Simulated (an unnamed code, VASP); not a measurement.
## BaMn2P2 in two plane-wave programs

Aim: how closely do two programs agree when they are given the same cell, functional and k mesh? The cell is taken from a series of VASP runs on this material, whose earlier steps may have relaxed, scaled or displaced it; both programs get it as it stands.

Program: the unnamed code. Level of theory: plane waves, with VASP 6.6.1 beside it; single point at PBEsol, single point at LDA and single point at PBE. Results are calculated unless marked as measured.

**1. The structure**

It takes space group I4/mmm (No. 139, tetragonal). Conventional cell: a = 4.037 Å, b = 4.037 Å, c = 13.061 Å, α = 90.00°, β = 90.00°, γ = 90.00°. Nearest to Ba lie 8 P at 3.41 Å. Mn has 4 P at 2.46 Å nearest. Nearest to P lie 4 Mn at 2.46 Å and 4 Ba at 3.41 Å. Farther neighbours are not listed.

**2. The unnamed code: single point, PBEsol**

The unnamed code runs on its default PAW (the set named soft_2) files.

With cell and atoms fixed, the geometry can't cause a difference; cores, projectors, grids and the points listed under the comparison can.

The input, input.yaml:

```yaml
crystal:
  lattice:
    - [-2.0185, 2.0185, 6.5305]
    - [2.0185, -2.0185, 6.5305]
    - [2.0185, 2.0185, -6.5305]
  atoms:
    - { symbol: Ba, position: [0.0, 0.0, 0.0] }
    - { symbol: Mn, position: [0.25, 0.75, 0.5], spin: 4.8 }
    - { symbol: Mn, position: [0.75, 0.25, 0.5], spin: -4.8 }
    - { symbol: P, position: [0.643, 0.643, 0.0] }
    - { symbol: P, position: [0.357, 0.357, 0.0] }
hamiltonian:
  xc: pbesol
  pseudopotentials: { kind: paw }
magnetization:
  spin_polarized: true
kpoints:
  mp_grid: { grid: [10, 10, 10] }
scf:
  occupations: { method: gaussian, width: 0.05 }
  n_extra_bands: 11
output:
  forces: true
  stress: true
  eigenvalues: true
```

Command:

```console
$ dft run input.yaml --threads 2 --pin off --max-ram 4608MiB --backend cpu --events-out ev --progress --plain --runs-dir out
```

Numbers of over 12 decimals in the logs are rounded to 6 here.

Log:

```text
basis.fft_grid_basis auto: the FFT boxes are laid along the combinations [[1, 0, 1], [0, 1, 1], [0, 0, 1]] of the cell's own vectors, 4.037, 4.037 and 7.127 Å long. The dense box has 27×27×48 points. Along the cell's own vectors, as sized, it would have 48×48×48, 3.16 times as many. Of the 8 symmetry operations that the crystal satisfies within crystal.symmetry.tolerance (time reversal apart; of a slab, those that ke [...]
scf.n_extra_bands = 11 over 25 filled bands (N_el = 50.0): the run solves 36 bands
Engine: dft, aarch64-unknown-linux-gnu
Pseudopotentials: kind: paw
Pseudopotential: Ba, paw, valence charge 10, recommended cutoff 420 eV (normal), Ba.paw
Pseudopotential: Mn, paw, valence charge 15, recommended cutoff 420 eV (normal), Mn.paw
Pseudopotential: P, paw, valence charge 5, recommended cutoff 420 eV (normal), P.paw
Functional definition: PBEsol
  exchange = pbesol_x
  correlation = pbesol_c
Crystal: 5 atoms, lattice volume = 106.430 Å³
Basis set: ecut = 420 eV, 2073 PW (Γ), FFT grids on a1+a3, a2+a3, a3, exchange–correlation on 54×54×96 points (8 copies of the dense FFT grid, shifted against one another)
Bands: 36, of which v1, the nominal top of the filled ones, is band 25 counted from 1 (24 counted from 0)
Symmetry: 8 space group operations
Space group: I-4m2 (ITA 119), of the structure as read, at distance tolerance 4.7e-5 Å
Magnetic group: BNS 139.538 (UNI 1198), of the structure as read, at distance tolerance 4.7e-5 Å
k-points: 102 of 1000 (time reversal used)
Non-local potential: Ba, projectors of the file, l = 0: 3, l = 1: 2, l = 2: 2, l = 3: 2
Non-local potential: Mn, projectors of the file, l = 0: 3, l = 1: 2, l = 2: 3, l = 3: 1
Non-local potential: P, projectors of the file, l = 0: 2, l = 1: 2, l = 2: 2
PAW form: soft (Blöchl's): semilocal exchange-correlation on the pseudo side does not see the compensation charge
PAW frozen core: Ba, regenerated for the run's functional, and the local potential with it (the file was generated under x = pbe(κ = 0.804, μ = 0.219515), c = pbe(β = 0.066725))
PAW frozen core: Mn, regenerated for the run's functional, and the local potential with it (the file was generated under x = pbe(κ = 0.804, μ = 0.219515), c = pbe(β = 0.066725))
PAW frozen core: P, regenerated for the run's functional, and the local potential with it (the file was generated under x = pbe(κ = 0.804, μ = 0.219515), c = pbe(β = 0.066725))
PAW one-centre angular grid: Ba, 194 points (default); XC on 64 Gauss nodes
PAW one-centre angular grid: Mn, 590 points (default); XC on 64 Gauss nodes
PAW one-centre angular grid: P, 110 points (default); XC on 64 Gauss nodes
Initial density: superposition of atomic densities (chi_scale 0.1, normalization cell, long waves kept (reshape's long-wave potential 0.04 eV rms))
Starting moments: Σ|m| = 9.6 μB on 2 of 5 sites
Starting magnetic order: antiferromagnet; an inversion exchanges its spin sublattices: spin-degenerate at every k-point
Initial wavefunctions: pseudopotential atomic-orbital guess
Functional: x = pbesol(κ = 0.804, μ = 0.123457), c = pbesol(β = 0.046)
SCF iter   1: F=—  HF=-15084.670066 eV  |F-HF|=—  |Δ(HF+E_count)|=         —  Δρ=5.74e-2 (↑5.74e-2 ↓5.74e-2)  dr2=4.37e0  dr2_m=2.74e0  M=0.000 μB ∫|m|=7.510 μB  β_m=0.30  ethr=3.10e-3  ⟨swp⟩=9.7  Hψ=42092  notcnv=0  defer=86
Mixer restart at iter 1: flushing history
preconditioner: auto → Kerker (q_TF=auto, 2.406 Å⁻¹)  [metal: Δε(μ)=0.002 eV  Ē_g=8.404 eV  σ=0.050 eV  W_gap=0.02  n_scr=32 (ndim 8)  ℏωp=20.4 eV  f_vac=0.000  D(μ)=2.48/eV (n_scr^D=12)]
spin=Collinear: Kerker preconditioning applied to the charge; magnetization (m = ρ↑ − ρ↓) channel mixes plain (no charge-response kernel on spin).
SCF iter   2: F=—  HF=-15083.385851 eV  |F-HF|=—  |Δ(HF+E_count)|=    1.28e0  Δρ=2.94e-2 (↑2.94e-2 ↓2.94e-2)  dr2=1.17e0  dr2_m=7.58e-1  M=-0.000 μB ∫|m|=7.769 μB  β_m=0.43  ethr=3.10e-3  ⟨swp⟩=3.0  Hψ=12320  notcnv=0  defer=1026
SCF iter   3: F=—  HF=-15083.487909 eV  |F-HF|=—  |Δ(HF+E_count)|=   1.02e-1  Δρ=1.63e-2 (↑1.62e-2 ↓1.63e-2)  dr2=2.09e-1  dr2_m=2.32e-1  M=0.000 μB ∫|m|=7.651 μB  β_m=0.62  ethr=2.34e-3  ⟨swp⟩=2.2  Hψ=8600  notcnv=0  defer=1026
SCF iter   4: F=—  HF=-15083.783105 eV  |F-HF|=—  |Δ(HF+E_count)|=   2.95e-1  Δρ=5.16e-3 (↑5.16e-3 ↓5.10e-3)  dr2=1.10e-1  dr2_m=1.68e-2  M=-0.000 μB ∫|m|=7.400 μB  β_m=0.81  ethr=4.17e-4  ⟨swp⟩=3.1  Hψ=13578  notcnv=0  defer=1026
SCF iter   5: F=—  HF=-15083.751522 eV  |F-HF|=—  |Δ(HF+E_count)|=   3.16e-2  Δρ=4.32e-3 (↑4.27e-3 ↓4.32e-3)  dr2=5.84e-2  dr2_m=1.91e-3  M=0.000 μB ∫|m|=7.354 μB  β_m=0.77  ethr=2.20e-4  ⟨swp⟩=3.1  Hψ=14429  notcnv=0  defer=1028
SCF iter   6: F=—  HF=-15083.762719 eV  |F-HF|=—  |Δ(HF+E_count)|=   1.12e-2  Δρ=1.13e-3 (↑1.13e-3 ↓1.07e-3)  dr2=4.17e-3  dr2_m=4.98e-5  M=-0.000 μB ∫|m|=7.400 μB  β_m=0.89  ethr=1.17e-4  ⟨swp⟩=2.1  Hψ=11336  notcnv=0  defer=1034
SCF iter   7: F=—  HF=-15083.764155 eV  |F-HF|=—  |Δ(HF+E_count)|=   1.44e-3  Δρ=8.05e-4 (↑5.96e-4 ↓8.05e-4)  dr2=1.47e-3  dr2_m=6.16e-5  M=0.000 μB ∫|m|=7.416 μB  β_m=0.65  ethr=8.35e-6  ⟨swp⟩=2.0  Hψ=12918  notcnv=0  defer=1034
SCF iter   8: F=—  HF=-15083.763970 eV  |F-HF|=—  |Δ(HF+E_count)|=   1.84e-4  Δρ=1.74e-4 (↑1.64e-4 ↓1.74e-4)  dr2=1.21e-4  dr2_m=8.25e-7  M=0.000 μB ∫|m|=7.418 μB  β_m=0.78  ethr=2.93e-6  ⟨swp⟩=2.2  Hψ=12702  notcnv=0  defer=1034
SCF iter   9: F=—  HF=-15083.763985 eV  |F-HF|=—  |Δ(HF+E_count)|=   1.44e-5  Δρ=7.27e-5 (↑7.27e-5 ↓5.21e-5)  dr2=1.31e-5  dr2_m=8.52e-7  M=0.000 μB ∫|m|=7.421 μB  β_m=0.89  ethr=2.42e-7  ⟨swp⟩=2.4  Hψ=13194  notcnv=0  defer=1034
SCF iter  10: F=—  HF=-15083.763982 eV  |F-HF|=—  |Δ(HF+E_count)|=   2.51e-6  Δρ=1.71e-5 (↑1.71e-5 ↓1.63e-5)  dr2=1.39e-6  dr2_m=7.29e-8  M=0.000 μB ∫|m|=7.420 μB  β_m=0.94  ethr=2.62e-8  ⟨swp⟩=2.2  Hψ=10325  notcnv=0  defer=1034
SCF iter  11: F=—  HF=-15083.763982 eV  |F-HF|=—  |Δ(HF+E_count)|=   1.95e-7  Δρ=4.15e-6 (↑3.90e-6 ↓4.15e-6)  dr2=1.17e-7  dr2_m=9.37e-10  M=-0.000 μB ∫|m|=7.420 μB  β_m=0.97  ethr=2.78e-9  ⟨swp⟩=2.1  Hψ=10831  notcnv=0  defer=1034
SCF iter  12: F=-15083.763982 eV  HF=-15083.763982 eV  |F-HF|=3.24e-8  |Δ(HF+E_count)|=   8.88e-9  Δρ=3.01e-6 (↑2.25e-6 ↓3.01e-6)  dr2=3.65e-8  dr2_m=2.06e-10  M=0.000 μB ∫|m|=7.420 μB  ethr=2.00e-10  ⟨swp⟩=12.8  Hψ=50694  notcnv=0
SCF 1 converged in 12 iterations: F = -15083.763982 eV  dr2 = 3.65e-8
  greatest PAW one-centre occupation: 1.002 electrons in one spin orbital (limit 2), on the Mn atom at site 2 (counted from 0), in its partial waves of l = 1
SCF converged after 12 iterations
Magnetization: 0.0000 μB (25.0000 up, 25.0000 down)
Absolute magnetization: 7.4205 μB (∫|ρ↑−ρ↓|, with the PAW one-centre terms)
Spin contamination: 3.5723 ħ² per cell (⟨S²⟩ above its minimum at these occupations)
Per-site moments (μB) at R_I (Å): [(2.511105498460131e-7, 1.407168), (3.251854, 1.012721), (-3.251856, 1.012721), (3.6138346010680325e-6, 1.012721), (3.6138346011612218e-6, 1.012721)]
Free energy (F): -15083.763982 eV
Harris-Foulkes:  -15083.763982 eV  (|F-HF|=3.24e-8)
Internal energy: -15083.763875 eV  (E = F + TS)
E sigma→0 (E₀):  -15083.763928 eV
Entropy (-TS):   -0.000107 eV (-0.021 meV/atom)
Fermi energy:    10.266581 eV
--- Per-component energies (eV) ---
  E_band       = -612.239675
  E_kinetic    = 912.409007
  E_local      = -6460.303277  (includes V_loc(G=0)·N_el)
  E_nonlocal   = 619.708273
  E_hartree    = 2757.739194
  E_xc         = -512.742445
  E_vxc        = -544.686487  (∫ρ·V_xc dr)
  E_paw        = -8794.358303  (= ΣΔE_a)
  E_vpaw       = -654.838379  (= ΣTr[D̂ρ^β])
  E_aug_tail   = -0.000015  (compensation charges beyond the density's cutoff)
  E_ewald      = -3606.799236
  E_core_change = 0.582926  (= ΣΔE_core)
  E_smearing   = -0.000107  (= −TS)
  E_closure    = -0.000000  (closes the sum)
  Σ components = -15083.763982   (vs F -15083.763982, Δ=0.00e0)
--- Forces (eV/Å), atoms counted from 1 ---
  atom   1  Ba    -0.00000000     0.00000000     0.00000000
  atom   2  Mn    -0.00000000     0.00000000     0.00000000
  atom   3  Mn     0.00000000     0.00000000     0.00000000
  atom   4  P      0.00000000     0.00000000     0.96060937
  atom   5  P     -0.00000000     0.00000000    -0.96060937
  max |Σ_I F_I| component: 1.11e-16 eV/Å
--- Stress (GPa, compression-positive) ---
       -7.633036       0.000000      -0.000000
        0.000000      -7.633036       0.000000
       -0.000000       0.000000      -6.951659
  P = ⅓ Tr σ = -7.4059 GPa (-74.059 kbar)
--- Band table (eV; the first three rows and the last of 204) ---
  k-point 0 ↑: bands = [... 21 lower, 8.0590, 10.0983, 10.0983, 10.2434, 10.5680, 10.6565, 11.6105, 12.2006, ... 7 higher]
  k-point 1 ↑: bands = [... 21 lower, 8.1404, 9.6809, 9.7976, 10.1849, 10.6630, 10.9277, 11.5937, 12.1802, ... 7 higher]
  k-point 2 ↑: bands = [... 21 lower, 8.1654, 9.1007, 9.3910, 10.0012, 10.6115, 11.1651, 11.5850, 11.8220, ... 7 higher]
  k-point 101 ↓: bands = [... 21 lower, 8.5025, 8.9907, 10.1591, 10.1591, 10.4576, 10.5397, 11.6136, 11.8737, ... 7 higher]
```

It took 1.9 min on 2 threads of Arm Neoverse N1, shared host; peak memory 0.82 GiB.

The run ends at a pressure of -7.41 GPa, with forces up to 0.96 eV/Å.

(Continued in part 2 of 3.)

[Lines on the potential files, build, host, timing and source positions are cut from VASP's logs without a mark.]

[Logs are printed without paths, hosts, clocks, repeated set-up lines and the standing remarks that a program may print on its own settings, such as how far it seeks lower states.]

[Hosts, paths, dates, database ids (printed as entryN), source tags and the programs' standing remarks are cut or masked in the printed files.]
